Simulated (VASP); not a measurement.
**Dynamics of Tl (Thallium) at finite temperature**

What do the atoms of Tl (Thallium) do when heated? The start is a cell from a database of measured crystal structures.

Method: PBEsol; plane waves and PAW (Tl), in VASP 6.6.1.

Report form: the programs' logs are mostly left out.

## 1. The structure

The structure is hexagonal, space group P6_3/mmc (No. 194). The conventional cell has a = 3.456 Å, b = 3.456 Å, c = 5.525 Å, α = 90.00°, β = 90.00°, γ = 120.00°. Nearest to Tl lie 12 Tl at 3.41 to 3.46 Å.

Coordinates:

```xyz
2
Lattice="3.4560 0.0000 0.0000 -1.7280 2.9930 0.0000 0.0000 0.0000 5.5250" Properties=species:S:1:pos:R:3 pbc="T T T"
Tl    1.7280    0.9977    4.1438
Tl    0.0000    1.9953    1.3813
```

## 2. Relax the host

First cell and atoms are relaxed at a raised cutoff, so that later runs start from this functional's own cell.

Input file INCAR:

```
SYSTEM = Tl
PREC = Accurate
ENCUT = 350
EDIFF = 1E-06
NELM = 120
ISMEAR = 1
SIGMA = 0.15
LREAL = .FALSE.
ALGO = Normal
GGA = PS
NBANDS = 9
LORBIT = 11
LWAVE = .FALSE.
LCHARG = .FALSE.
KPAR = 4
LASPH = .TRUE.
IBRION = 2
NSW = 40
ISIF = 3
EDIFFG = -0.02
POTIM = 0.4
```

Input file POSCAR:

```
Tl
1.0
    3.4560000000      0.0000000000      0.0000000000
   -1.7280000000      2.9929837955      0.0000000000
    0.0000000000      0.0000000000      5.5250000000
Tl
2
Direct
    0.6666666667      0.3333333333      0.7500000000
    0.3333333333      0.6666666667      0.2500000000
```

Input file KPOINTS:

```
Automatic mesh
0
Gamma
11 11 6
0 0 0
```

Potentials, in the order of the species: Tl (PBE family, release 64).

Command:

```sh
$ mpirun -np 4 vasp_std
```

Wall time 9.4 s (4 MPI ranks of Intel Xeon Platinum 8559C (Emerald Rapids), shared host); peak memory 0.63 GiB.

The k-mesh is coarse for a metal. The PAW data sets were made with PBE, which is usual practice but a small mismatch for other functionals. The data set Tl keeps the semicore shell frozen, which is cheaper and a little less accurate. The run keeps the 24 symmetry operations of its start, so it cannot find a distortion of lower symmetry.

Step by step:

```tsv
step	energy less that of the first step (eV)	largest force (eV/Å)	pressure (GPa)	volume (Å³)
1	0.0000	0.0000	-0.18	57.15
2	-0.0002	0.0000	-0.05	56.94
3	-0.0003	0.0000	0.06	56.76
4	-0.0004	0.0000	0.04	56.76
5	-0.0005	0.0000	0.02	56.77
```

```tsv
conventional cell, symmetrised	before	after	change
a (Å)	3.456	3.437	-0.5 %
b (Å)	3.456	3.437	-0.5 %
c (Å)	5.525	5.549	+0.4 %
volume (Å³/atom)	28.57	28.39	-0.7 %
```

Final coordinates:

```xyz
2
Lattice="3.4372 0.0000 0.0000 -1.7186 2.9767 0.0000 0.0000 0.0000 5.5487" Properties=species:S:1:pos:R:3 pbc="T T T"
Tl    1.7186    0.9922    4.1615
Tl    0.0000    1.9844    1.3872
```

Numbers from this step:

| Quantity | Value |
| --- | --- |
| electronic cycles | 27 |
| electrons | 6 |
| free energy (TOTEN) | -5.301 eV |
| energy at zero smearing | -5.300 eV |
| Fermi energy | 4.421 eV |
| metallic | yes |

The run ended after 5 ionic steps, 0.000 eV below its first step, once forces and stress met EDIFFG = -0.02.

## 3. Molecular dynamics

System of this step: Tl (Thallium). Symmetry: P6_3/mmc, No. 194, hexagonal system. Conventional cell: a = 3.437 Å, b = 3.437 Å, c = 5.549 Å, α = 90.00°, β = 90.00°, γ = 120.00°. Nearest to Tl lie 12 Tl at 3.41 to 3.44 Å.

Few k-points, a looser threshold and, at fixed cell, a modest cutoff make many steps affordable, at some cost in the accuracy of forces and more in that of pressure. The electronic smearing is set to the highest ionic temperature of the stage, and to no less than 300 K.

Input file INCAR:

```
SYSTEM = Tl
PREC = Normal
ENCUT = 220
EDIFF = 1E-04
NELM = 120
ISMEAR = -1
SIGMA = 0.1379
LREAL = Auto
ALGO = VeryFast
GGA = PS
NBANDS = 80
LWAVE = .FALSE.
LCHARG = .FALSE.
KPAR = 4
LASPH = .TRUE.
IBRION = 0
NSW = 120
POTIM = 2
TEBEG = 1600
TEEND = 1600
ISYM = 0
ISIF = 2
NELMIN = 4
MAXMIX = 40
NBLOCK = 1
RANDOM_SEED = 760712 0 0
NWRITE = 1
MDALGO = 1
ANDERSEN_PROB = 0.1
```

Input file POSCAR:

```
Tl
1.0
   10.3114538703      0.0000000000      0.0000000000
   -5.1557269350      8.9299810017      0.0000000000
    0.0000000000      0.0000000000     11.0974218128
Tl
36
Direct
    0.2222222222      0.1111111111      0.3750000000
    0.2222222222      0.1111111111      0.8750000000
    0.2222222222      0.4444444444      0.3750000000
    0.2222222222      0.4444444444      0.8750000000
    0.2222222222      0.7777777778      0.3750000000
    0.2222222222      0.7777777778      0.8750000000
    0.5555555556      0.1111111111      0.3750000000
    0.5555555556      0.1111111111      0.8750000000
    0.5555555556      0.4444444444      0.3750000000
    0.5555555556      0.4444444444      0.8750000000
    0.5555555556      0.7777777778      0.3750000000
    0.5555555556      0.7777777778      0.8750000000
    0.8888888889      0.1111111111      0.3750000000
    0.8888888889      0.1111111111      0.8750000000
    0.8888888889      0.4444444444      0.3750000000
    0.8888888889      0.4444444444      0.8750000000
    0.8888888889      0.7777777778      0.3750000000
    0.8888888889      0.7777777778      0.8750000000
    0.1111111111      0.2222222222      0.1250000000
    0.1111111111      0.2222222222      0.6250000000
    0.1111111111      0.5555555556      0.1250000000
    0.1111111111      0.5555555556      0.6250000000
    0.1111111111      0.8888888889      0.1250000000
    0.1111111111      0.8888888889      0.6250000000
    0.4444444444      0.2222222222      0.1250000000
    0.4444444444      0.2222222222      0.6250000000
    0.4444444444      0.5555555556      0.1250000000
    0.4444444444      0.5555555556      0.6250000000
    0.4444444444      0.8888888889      0.1250000000
    0.4444444444      0.8888888889      0.6250000000
    0.7777777778      0.2222222222      0.1250000000
    0.7777777778      0.2222222222      0.6250000000
    0.7777777778      0.5555555556      0.1250000000
    0.7777777778      0.5555555556      0.6250000000
    0.7777777778      0.8888888889      0.1250000000
    0.7777777778      0.8888888889      0.6250000000
```

Input file KPOINTS:

```
Automatic mesh
0
Gamma
2 2 2
0 0 0
```

Command:

```sh
$ mpirun -np 4 vasp_std
```

The job ended after 26 min (4 MPI ranks; peak memory 2.1 GiB; 1.7 h of CPU time).

Rows from the run:

```tsv
time (fs)	T (K)	potential (meV/atom)
2.0	1600	0.0
18.0	1680	3.7
34.0	1384	11.1
50.0	1614	16.4
66.0	1803	26.9
82.0	1336	39.5
98.0	1183	46.5
114.0	1131	51.4
128.0	1614	58.2
144.0	1387	59.2
160.0	1519	58.1
176.0	1317	60.0
192.0	1260	65.4
208.0	1238	73.0
224.0	1396	82.0
240.0	1517	93.7
```

Mean square displacement at the end: Tl 0.10 Å².

Positions (Å) and forces (eV/Å) at 240.0 fs:

```xyz
36
Lattice="10.311 0.000 0.000 -5.156 8.930 0.000 0.000 0.000 11.097" Properties=species:S:1:pos:R:3:forces:R:3 pbc="T T T"
Tl    1.724    1.297    4.299    0.130   -0.457    0.124
Tl    1.616    1.083    9.719    0.294   -0.345    0.033
Tl   -0.012    3.982    4.235   -0.298    0.196   -0.099
Tl   -0.009    3.854    9.959    0.571    0.303   -0.638
Tl   -1.639    7.136    4.159   -0.350   -0.040   -0.246
Tl   -1.887    6.817    9.633    0.020    0.281    0.112
Tl    5.087    1.096    3.971    0.208    0.025    0.688
Tl    4.907    1.553    9.675    0.543   -1.249    1.451
Tl    3.214    4.273    3.980    0.444   -0.048    0.432
Tl    3.546    4.108    9.735   -0.395    0.393    0.096
Tl    1.581    7.172    4.020   -0.074   -0.393    0.344
Tl    1.817    6.937    9.557   -0.877   -0.214    0.079
Tl    8.797    0.472    4.017   -0.012    0.723   -0.090
Tl    8.733    0.789    9.758   -0.183    0.282    0.151
Tl    6.862    3.949    3.968    0.230    0.035    0.450
Tl    7.307    3.647    9.676   -0.389    0.292   -0.183
Tl    5.245    6.866    4.657   -0.548   -0.131   -2.099
Tl    5.023    6.768    9.657    0.623    0.100    0.213
Tl   -0.027    1.977    1.416   -0.335   -0.249    0.302
Tl    0.246    1.868    6.893   -0.387    0.364    0.252
Tl   -1.679    4.914    1.283    0.051    0.250    0.506
Tl   -1.692    5.171    6.776    0.314   -0.797    0.095
Tl   -3.448    7.820    1.394   -0.180    0.070    0.038
Tl   -3.751    7.751    6.911    1.324    1.604    1.168
Tl    3.173    1.849    1.670    0.206    0.042   -0.729
Tl    3.795    2.095    7.156   -1.275    0.065   -1.393
Tl    1.924    4.866    1.281   -0.608   -0.005   -0.155
Tl    2.067    4.929    6.875   -0.172   -0.054    0.057
Tl   -0.054    7.928    1.355   -0.184    0.060   -0.521
Tl   -0.093    7.700    6.979    0.300    0.568    0.077
Tl    6.566    2.237    1.407    0.256   -0.569   -0.360
Tl    6.681    1.915    7.066    1.098   -0.207   -0.657
Tl    5.133    5.060    1.476    0.162    0.192   -0.107
Tl    5.562    5.062    6.871   -0.633   -1.676    0.745
Tl    3.121    7.745    1.167    0.460    0.414    0.284
Tl    3.368    8.055    7.104   -0.332    0.173   -0.419
```

This step gave:

```yaml
electronic_cycles: 494
electrons: 108
mean_temperature_over_the_second_half: 1398 K
mean_potential_energy_over_the_second_half: -2.584 eV/atom
```

Second half of the stage. The pair distribution g(r), Tl-Tl by r; read off at these points:

```tsv
r (Å)	pair distribution g(r), Tl-Tl
0.04	0
0.21	0
0.47	0
0.64	0
0.90	0
1.07	0
1.24	0
1.50	0
1.67	0
1.84	0
2.10	0
2.27	0
2.53	0
2.70	0
2.87	0.266
3.13	1.81
3.30	4.20
3.39	4.38
3.47	2.82
3.56	3.45
3.73	1.29
3.90	0.33
4.16	0.042
4.33	0.047
4.50	0.405
4.76	0.942
4.93	1.05
5.10	0.617
5.36	0.326
5.53	0.695
5.79	1.72
5.96	2.09
```

Beyond half the shortest lattice vector, 5.2 Å, g(r) counts periodic images.

From every step, with the plain mean of all displacements taken off; figures from the saved frames alone differ a little. Table of mean square displacement, Tl by time:

time (fs), mean square displacement, Tl (Å²) and a bar:
```
       10      0.002 
       20      0.006 #
       30      0.011 ###
       40      0.016 ####
       50      0.020 ######
       60      0.027 ########
       70      0.035 ##########
       80      0.045 ##############
       90      0.053 ################
      100      0.058 ##################
      110      0.061 ###################
      120      0.065 ####################
      130      0.067 #####################
      140      0.069 #####################
      150      0.070 ######################
      160      0.071 ######################
      170      0.072 #######################
      180      0.073 #######################
      190      0.076 ########################
      200      0.079 #########################
      210      0.083 ##########################
      220      0.089 ############################
      230      0.096 ##############################
```

## 4. Molecular dynamics, bad settings

Input file INCAR:

```
SYSTEM = Tl
PREC = Normal
ENCUT = 220
EDIFF = 1E-04
NELM = 3
ISMEAR = -1
SIGMA = 0.1379
LREAL = Auto
ALGO = Fast
GGA = PS
NBANDS = 80
LWAVE = .FALSE.
LCHARG = .FALSE.
KPAR = 4
LASPH = .TRUE.
IBRION = 0
NSW = 30
POTIM = 2
TEBEG = 600
MDALGO = 1
ANDERSEN_PROB = 0
ISYM = 0
NWRITE = 1
NELMIN = 2
```

POSCAR is that of step 3.

KPOINTS is that of step 3.

Command:

```sh
$ mpirun -np 4 vasp_std
```

It took 4.8 min on 4 MPI ranks; peak memory 2.1 GiB.

Some steps ended short of EDIFF, so their forces, and the trajectory built on them, are unreliable. The fault in the input: too few electronic steps.

## 5. What came out

```json
{
 "stage 1 (andersen, 1600 to 1600 K)": "mean temperature over the second half 1398 K"
}
```

**Reading.** Over the second half of the last stage the temperature averages 1398 K, against a target of 1600 K at its end. The stage lasts 238 fs, and over its second half the mean square displacements average 0.077 Å² for Tl. The run is short and the cell small, so averages carry sampling noise and a crystal can overheat past its melting point. The potential energy still drifts in the second half, so the structure has not settled and the averages are not those of equilibrium. Pair distances beyond half the cell's width count periodic images.

[Lines on the potential files, build, host, timing and source positions are cut from VASP's logs without a mark.]

[Logs are printed without paths, hosts, clocks, repeated set-up lines and the standing remarks that a program may print on its own settings, such as how far it seeks lower states.]

[Hosts, paths, dates, database ids (printed as entryN), source tags and the programs' standing remarks are cut or masked in the printed files.]

[Runs that stopped without an error message from VASP are left out.]
